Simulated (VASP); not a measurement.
Wanted: the native input for a VASP 6.6.1 run.

| Quantity | Value |
| --- | --- |
| Task | single point |
| Functional | PBEsol |
| Potentials or basis | VASP PAW PBE potentials, release 64 (Pt, Sc_sv) |
| Cutoff | 520 eV |
| k mesh | 8 × 8 × 8 |
| Occupations | fermi-dirac, width 0.05 eV |
| Spin | no spin polarisation |
| Dipole correction | no |
| Further INCAR settings | ALGO = Normal; EDIFF = 1e-06; NBANDS = 28 |

The structure of ScPt3 lies in POSCAR:

```
ScPt3
1.0
    3.9520913197      0.0000000000      0.0000000000
    0.0000000000      3.9520913197      0.0000000000
    0.0000000000      0.0000000000      3.9520913197
Pt Sc
3 1
Direct
    0.5000000000      0.5000000000      0.0000000000
    0.5000000000      0.0000000000      0.5000000000
    0.0000000000      0.5000000000      0.5000000000
    0.0000000000      0.0000000000      0.0000000000
```

The input as run:

INCAR

```
SYSTEM = ScPt3
PREC = Accurate
ENCUT = 520
EDIFF = 1E-6
ISMEAR = -1
SIGMA = 0.05
LREAL = .FALSE.
LASPH = .TRUE.
NELM = 80
ALGO = Normal
ISIF = 2
LWAVE = .FALSE.
LCHARG = .FALSE.
GGA = PS
NBANDS = 28
```

KPOINTS

```
Automatic mesh
0
G
  8 8 8
  0 0 0
```

Potentials or basis: VASP PAW PBE potentials, release 64 (Pt, Sc_sv).

Command:

```sh
$ cat potpaw_PBE.64/Pt/POTCAR potpaw_PBE.64/Sc_sv/POTCAR > POTCAR
$ mpirun -np 1 vasp_std > vasp.out
```

Results of the run:

```yaml
Pressure: 0.0 GPa
```

Caveat: the PAW data sets were made with another functional, which shifts forces and pressure a little.

Wall time 28 s on 1 thread of AMD EPYC 9R45 96-Core Processor (Zen 5), on a shared host, peak memory 0.17 GiB.
